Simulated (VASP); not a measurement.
Cost and result of VASP (PAW) for the lattice constant a of W (bcc). Static lattice. The cost counts the five points of the equation of state, each on the mesh and cut-off of its row, so the ratios hold those differences too. With PBE it took about 80 core-seconds. The timings are rough (shared machines, no repeats); factors under 2 mean little.

Measured: 3.160 Å at 0 K (as given by Daniel Mejia-Rodriguez et al., Physical Review B (2018), arXiv:1807.09216; static lattice: zero-point anharmonic expansion removed).

| level | k-mesh | cut-off (eV) | lattice constant a (Å) | error (%) | cost over PBE |
|---|---|---|---|---|---|
| AM05 | 16×16×16 | 520 | 3.150 | -0.3 | within a factor of 2 |
| PBEsol | 16×16×16 | 520 | 3.155 | -0.1 | within a factor of 2 |
| PBE | 16×16×16 | 520 | 3.185 | +0.8 | reference |
| optB88-vdW | 16×16×16 | 520 | 3.184 | +0.8 | within a factor of 2 |
| revTPSS | 16×16×16 | 520 | 3.162 | +0.1 | about 5 times |
| r2SCAN | 16×16×16 | 520 | 3.173 | +0.4 | about 7 times |
| SCAN | 16×16×16 | 520 | [?] | [?] | [?] |

**Question.** Fill in the missing entries.

**Answer.** 
- SCAN, lattice constant a (Å): 3.152
- SCAN, error (%): -0.3
- SCAN, cost over PBE: about 10 times

The table shows a selection of the levels that were run.

The compound is W in the bcc structure.
